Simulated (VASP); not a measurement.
# CaCd2As2 in VASP: single point with r2SCAN

Aim: the single point of CaCd2As2 with r2SCAN.

All numbers are computed with VASP 6.6.1; they aren't measurements. Logs are shortened: lines on timing, memory, paths and dates and some standing lists are left out, and cuts for length are marked.

**1. The cell of the first run**

The typed cell holds 5 atoms: a = 4.400 Å, b = 4.400 Å, c = 7.199 Å, α = 90.00°, β = 90.00°, γ = 120.00°.

**2. Single point, r2SCAN**

File POSCAR:

```
CaCd2As2
1.0
    4.4002440000      0.0000000000      0.0000000000
   -2.2001220000      3.8107250000      0.0000000000
    0.0000000000      0.0000000000      7.1991240000
As Cd Ca
2 2 1
Direct
    0.3333000000      0.6667000000      0.2382000000
    0.6667000000      0.3333000000      0.7618000000
    0.3333000000      0.6667000000      0.6331000000
    0.6667000000      0.3333000000      0.3669000000
    0.0000000000      0.0000000000      0.0000000000
```

File INCAR.step1:

```
SYSTEM = CaCd2As2
  ALGO = Normal
  EDIFF = 1E-4
  ENCUT = 520
  GGA = PE
  ISMEAR = -1
  LASPH = .True.
  LCHARG = .False.
  LREAL = .False.
  LWAVE = .True.
  NBANDS = 30
  NELM = 80
  PREC = Accurate
  SIGMA = 0.0263
```

File INCAR.step2:

```
SYSTEM = CaCd2As2
  ALGO = Normal
  EDIFF = 1E-6
  ENCUT = 520
  ISIF = 2
  ISMEAR = -1
  ISTART = 1
  LASPH = .True.
  LCHARG = .True.
  LELF = .True.
  LMIXTAU = .True.
  LREAL = .False.
  LVHAR = .True.
  LWAVE = .False.
  METAGGA = R2SCAN
  NBANDS = 30
  NELM = 80
  PREC = Accurate
  SIGMA = 0.0263
```

File KPOINTS:

```
k-points
0
Gamma
  7 7 4
  0 0 0
```

Potentials or basis: VASP PAW PBE potentials, release 64 (As, Cd, Ca_sv).

The run is started by

```
$ cat potpaw_PBE.64/As/POTCAR potpaw_PBE.64/Cd/POTCAR potpaw_PBE.64/Ca_sv/POTCAR > POTCAR
$ cp INCAR.step1 INCAR
$ mpirun -np 1 vasp_std > vasp.out
$ cp INCAR.step2 INCAR
$ mpirun -np 1 vasp_std > vasp.out
```

OUTCAR:

```text
SYSTEM = CaCd2As2
   EDIFF = 1E-6
   ENCUT = 520
   ISIF = 2
   ISMEAR = -1
   ISTART = 1
   LASPH = .True.
   LREAL = .False.
   METAGGA = R2SCAN
   NELM = 80
   PREC = Accurate

 ion  position               nearest neighbor table
   1  0.333  0.667  0.238-   4 2.70   4 2.70   4 2.70   3 2.84
   2  0.667  0.333  0.762-   3 2.70   3 2.70   3 2.70   4 2.84
   3  0.333  0.667  0.633-   2 2.70   2 2.70   2 2.70   1 2.84   4 3.18   4 3.18   4 3.18
   4  0.667  0.333  0.367-   1 2.70   1 2.70   1 2.70   2 2.84   3 3.18   3 3.18   3 3.18
   5  0.000  0.000  0.000-

  LATTYP: Found a hexagonal cell.
 ALAT       =     4.4002440000
 C/A-ratio  =     1.6360738177

  Lattice vectors:

 A1 = (   4.4002440000,   0.0000000000,   0.0000000000)
 A2 = (  -2.2001220000,   3.8107250000,   0.0000000000)
 A3 = (   0.0000000000,   0.0000000000,   7.1991240000)

Analysis of symmetry for initial positions (statically):
=====================================================================
 Subroutine PRICEL returns:
 Original cell was already a primitive cell.

 Routine SETGRP: Setting up the symmetry group for a
 hexagonal supercell.

 Subroutine GETGRP returns: Found  4 space group operations
 (whereof  4 operations were pure point group operations)
 out of a pool of 24 trial point group operations.

The static configuration has the point symmetry C_2h.

Analysis of symmetry for dynamics (positions and initial velocities):
=====================================================================
 Subroutine PRICEL returns:
 Original cell was already a primitive cell.

 Routine SETGRP: Setting up the symmetry group for a
 hexagonal supercell.

 Subroutine GETGRP returns: Found  4 space group operations
 (whereof  4 operations were pure point group operations)
 out of a pool of 24 trial point group operations.

The dynamic configuration has the point symmetry C_2h.

 Subroutine INISYM returns: Found  4 space group operations
 (whereof  4 operations are pure point group operations),
 and found     1 'primitive' translations

----------------------------------------------------------------------------------------

                                     Primitive cell

  volume of cell :     120.7158

  direct lattice vectors                    reciprocal lattice vectors
     4.400244000  0.000000000  0.000000000     0.227260125  0.131208628  0.000000000
    -2.200122000  3.810725000  0.000000000     0.000000000  0.262417257  0.000000000
     0.000000000  0.000000000  7.199124000     0.000000000  0.000000000  0.138905789

  length of vectors
     4.400244000  4.400245657  7.199124000     0.262417355  0.262417257  0.138905789

  position of ions in fractional coordinates (direct lattice)
     0.333300000  0.666700000  0.238200000
     0.666700000  0.333300000  0.761800000
     0.333300000  0.666700000  0.633100000
     0.666700000  0.333300000  0.366900000
     0.000000000  0.000000000  0.000000000

  ion indices of the primitive-cell ions
   primitive index   ion index
                 1           1
                 2           2
                 3           3
                 4           4
                 5           5

----------------------------------------------------------------------------------------

 KPOINTS: k-points

Automatic generation of k-mesh.
 Grid dimensions read from file:
 generate k-points for:    7    7    4

 Generating k-lattice:

  Cartesian coordinates                     Fractional coordinates (reciprocal lattice)
     0.032465732  0.018744090  0.000000000     0.142857143  0.000000000  0.000000000
     0.000000000  0.037488180  0.000000000     0.000000000  0.142857143  0.000000000
     0.000000000  0.000000000  0.034726447     0.000000000  0.000000000  0.250000000

  Length of vectors
     0.037488194  0.037488180  0.034726447

  Shift w.r.t. Gamma in fractional coordinates (k-lattice)
     0.000000000  0.000000000  0.000000000

 Subroutine IBZKPT returns following result:
 ===========================================

 Found     60 irreducible k-points:

 Following reciprocal coordinates:
            Coordinates               Weight
  0.000000  0.000000  0.000000      1.000000
  0.142857  0.000000  0.000000      4.000000
 -0.142857  0.142857  0.000000      2.000000
  0.285714 -0.000000  0.000000      4.000000
 -0.285714  0.285714  0.000000      2.000000
  0.428571 -0.000000  0.000000      4.000000
[... 16 lines left out ...]
  0.000000  0.285714  0.250000      4.000000
 -0.285714  0.285714  0.250000      2.000000
 [... further k-points ...]
   k-points           NKPTS =     60   k-points in BZ     NKDIM =     60   number of bands    NBANDS=     30
   number of dos      NEDOS =    301   number of ions     NIONS =      5
   total plane-waves  NPLWV =  69984
   dimension x,y,z NGX =    36 NGY =   36 NGZ =   54
   dimension x,y,z NGXF=    72 NGYF=   72 NGZF=  108
   ions per type =               2   2   1
   NGX,Y,Z   is equivalent  to a cutoff of  13.60, 13.60, 12.47 a.u.
   NGXF,Y,Z  is equivalent  to a cutoff of  27.20, 27.20, 24.94 a.u.
 SYSTEM =  CaCd2As2
   PREC   = accura    normal or accurate (medium, high low for compatibility)
   ISTART =      1    job   : 0-new  1-cont  2-samecut
   ICHARG =      0    charge: 1-file 2-atom 10-const
   ISPIN  =      1    spin polarized calculation?
   LNONCOLLINEAR =      F non collinear calculations
   LSORBIT =      F    spin-orbit coupling
   LASPH  =      T    aspherical Exc in radial PAW
   ENCUT  =  520.0 eV  38.22 Ry    6.18 a.u.   8.18  8.18 13.39*2*pi/ulx,y,z
   NELM   =     80;   NELMIN=  2; NELMDL=  0     # of ELM steps
   EDIFF  = 0.1E-05   stopping-criterion for ELM
   LREAL  =      F    real-space projection
   EDIFFG = 0.1E-04   stopping-criterion for IOM
   NSW    =      0    number of steps for IOM
   IBRION =     -1    ionic relax: 0-MD 1-quasi-New 2-CG
   NFREE  =      0    steps in history (QN), initial steepest desc. (CG)
   ISIF   =      2    stress and relaxation
   ISYM   =      2    0-nonsym 1-usesym 2-fastsym
   POTIM  = 0.5000    time-step for ionic-motion
   TEBEG  =    0.0;   TEEND  =   0.0 temperature during run
   PSTRESS=    0.0 pullay stress
   NELECT =      44.0000    total number of electrons
   NUPDOWN=      -1.0000    fix difference up-down
   EMIN   =  10.00;   EMAX   =-10.00  energy-range for DOS
   EFERMI =   0.00;   METHOD = LEGACY
   ISMEAR =    -1;   SIGMA  =   0.03  broadening in eV -4-tet -1-fermi 0-gaus
   EFERMI_NEDOS =   21; number of points for ismear=-14 and -15
   IALGO  =     38    algorithm
   IMIX   =      4    mixing-type and parameters
     AMIX     =   0.40;   BMIX     =  1.00
     AMIX_MAG =   1.60;   BMIX_MAG =  1.00
  volume/ion in A,a.u.               =      24.14       162.93
  Fermi-wavevector in a.u.,A,eV,Ry     =   1.169421  2.209886 18.606600  1.367546
  Thomas-Fermi vector in A             =   2.305894
   LORBIT       =      0    0 simple, 1 ext, 2 COOP (PROOUT), +10 PAW based schemes
   METAGGA = R2SCAN    functional components
   LHFCALC =     F    Hartree Fock is set to
   AEXX    =    0.0000 exact exchange contribution
   IVDW    =     0    specifies the selected vdW correction
   LEPSILON=     F    determine dielectric tensor
   LRPA    =     F    only Hartree local field effects (RPA)
 non-spin polarized calculation
  energy-cutoff  :      520.00
  volume of cell :      120.72
 maximum number of plane-waves:      3285
 NGX is ok and might be reduce to    36
   NGX = 17   NGY = 17   NGZ = 27

 number of electron      44.0000008 magnetization

 Free energy of the ion-electron system (eV)
  ---------------------------------------------------
  ext. energy  EPLUGINS =         0.00000000
  ---------------------------------------------------
  free energy    TOTEN  =       -80.33804381 eV

  energy without entropy =      -80.33804380  energy(sigma->0) =      -80.33804381

 E-fermi :   3.4998     XC(G=0): -10.2732

 val. band max:        3.1040859967   @ k =   0.0000   0.0000   0.0000
 cond. band min:       3.8773877356   @ k =   0.0000   0.0000   0.0000
 fundamental gap:      0.7733017388
 Fermi energy:         3.4997729185

 k-point     1 :       0.0000    0.0000    0.0000
  band No.  band energies     occupation
      1     -39.7701      2.00000
      2     -19.9416      2.00000
      3     -19.8823      2.00000
      4     -19.8822      2.00000
      5      -8.7937      2.00000
      6      -8.1993      2.00000
[... 22 lines left out ...]
     29       7.0737      0.00000
     30       8.0544      0.00000

 k-point     2 :       0.1429    0.0000    0.0000
  band No.  band energies     occupation
      1     -39.7697      2.00000
      2     -19.9395      2.00000
      3     -19.8906      2.00000
      4     -19.8840      2.00000
      5      -8.6905      2.00000
      6      -8.1779      2.00000
[... 22 lines left out ...]
     29       6.8467      0.00000
     30       8.1485      0.00000

 k-point     3 :      -0.1429    0.1429    0.0000
  band No.  band energies     occupation
      1     -39.7697      2.00000
      2     -19.9395      2.00000
      3     -19.8906      2.00000
      4     -19.8841      2.00000
      5      -8.6906      2.00000
      6      -8.1779      2.00000
[... 22 lines left out ...]
     29       6.8465      0.00000
     30       8.1482      0.00000

 k-point     4 :       0.2857   -0.0000    0.0000
  band No.  band energies     occupation
      1     -39.7688      2.00000
      2     -19.9348      2.00000
      3     -19.9093      2.00000
      4     -19.8881      2.00000
      5      -8.4514      2.00000
      6      -8.1406      2.00000
[... 616 lines left out ...]
     29       7.9027      0.00000
     30       8.4813      0.00000

 k-point    23 :       0.0000    0.2857    0.2500
  band No.  band energies     occupation
      1     -39.7688      2.00000
      2     -19.9349      2.00000
      3     -19.9093      2.00000
      4     -19.8881      2.00000
      5      -8.4064      2.00000
      6      -8.1663      2.00000
[... 22 lines left out ...]
     29       7.4349      0.00000
     30       8.6392      0.00000

 k-point    24 :      -0.2857    0.2857    0.2500
  band No.  band energies     occupation
      1     -39.7688      2.00000
      2     -19.9349      2.00000
      3     -19.9092      2.00000
      4     -19.8881      2.00000
      5      -8.3877      2.00000
      6      -8.1846      2.00000
[... 22 lines left out ...]
     29       7.9022      0.00000
     30       8.4811      0.00000

 [... further k-points ...]

------------------------ aborting loop because EDIFF is reached ----------------------------------------

  FORCE on cell =-STRESS in cart. coord.  units (eV):
  Direction    XX          YY          ZZ          XY          YZ          ZX
  --------------------------------------------------------------------------------------
  -------------------------------------------------------------------------------------
  Total        0.4221197      0.4259731      0.3477601      0.0033368      0.0011481     -0.0019886
  in kB        5.6025036      5.6536481      4.6155802      0.0442875      0.0152386     -0.0263937
  external PRESSURE =       5.2905773 kB  Pullay stress =       0.0000000 kB

 VOLUME and BASIS-vectors are now :
 -----------------------------------------------------------------------------
  energy-cutoff  :      520.00
  volume of cell :      120.72
      direct lattice vectors                 reciprocal lattice vectors
     4.400244000  0.000000000  0.000000000     0.227260125  0.131208628  0.000000000
    -2.200122000  3.810725000  0.000000000     0.000000000  0.262417257  0.000000000
     0.000000000  0.000000000  7.199124000     0.000000000  0.000000000  0.138905789

 POSITION                                       TOTAL-FORCE (eV/Angst)
 -----------------------------------------------------------------------------------
     -0.00022      2.54061      1.71483         0.002114     -0.001221     -0.066678
      2.20034      1.27011      5.48429        -0.002114      0.001221      0.066678
     -0.00022      2.54061      4.55777         0.002046     -0.001181      0.020009
      2.20034      1.27011      2.64136        -0.002046      0.001181     -0.020009
      0.00000      0.00000      0.00000         0.000000      0.000000      0.000000
 -----------------------------------------------------------------------------------
    total drift:                               -0.000000     -0.000000      0.000000

  FREE ENERGIE OF THE ION-ELECTRON SYSTEM (eV)
  ---------------------------------------------------
  free  energy   TOTEN  =       -80.3380438085 eV

  energy  without entropy=      -80.3380438036  energy(sigma->0) =      -80.33804381
```

Run time: 15 min. Hardware: 1 thread of Intel Xeon 8259CL, shared host; peak memory 0.43 GiB.

Results:

```yaml
Free_energy: -80.3380 eV
Pressure: 0.5 GPa
Largest_force: 0.067 eV/Å
Band_gap_on_the_k_mesh: 0.77 eV
```

Forces in eV/Å, atoms in the order of the input:
```
As   0.002 -0.001 -0.067
As  -0.002  0.001  0.067
Cd   0.002 -0.001  0.020
Cd  -0.002  0.001 -0.020
Ca   0.000  0.000  0.000
```

Levels at points of the mesh, in eV from the valence-band top:
| k point | band 18 | band 19 | band 20 | band 21 | band 22 | band 23 | band 24 | band 25 | band 26 | band 27 |
| --- | --- | --- | --- | --- | --- | --- | --- | --- | --- | --- |
| (0.00, 0.00, 0.00) | -1.28 | -1.28 | -0.15 | 0.00 | 0.00 | 0.77 | 1.12 | 2.72 | 2.98 | 2.98 |
| (0.00, 0.00, 0.50) | -2.05 | -0.87 | -0.87 | -0.60 | -0.60 | 1.07 | 1.97 | 3.04 | 3.04 | 4.29 |

Caveat: semilocal functionals underestimate gaps, and a narrow one can read as zero; the PAW data sets were made with another functional, which shifts forces and pressure a little.
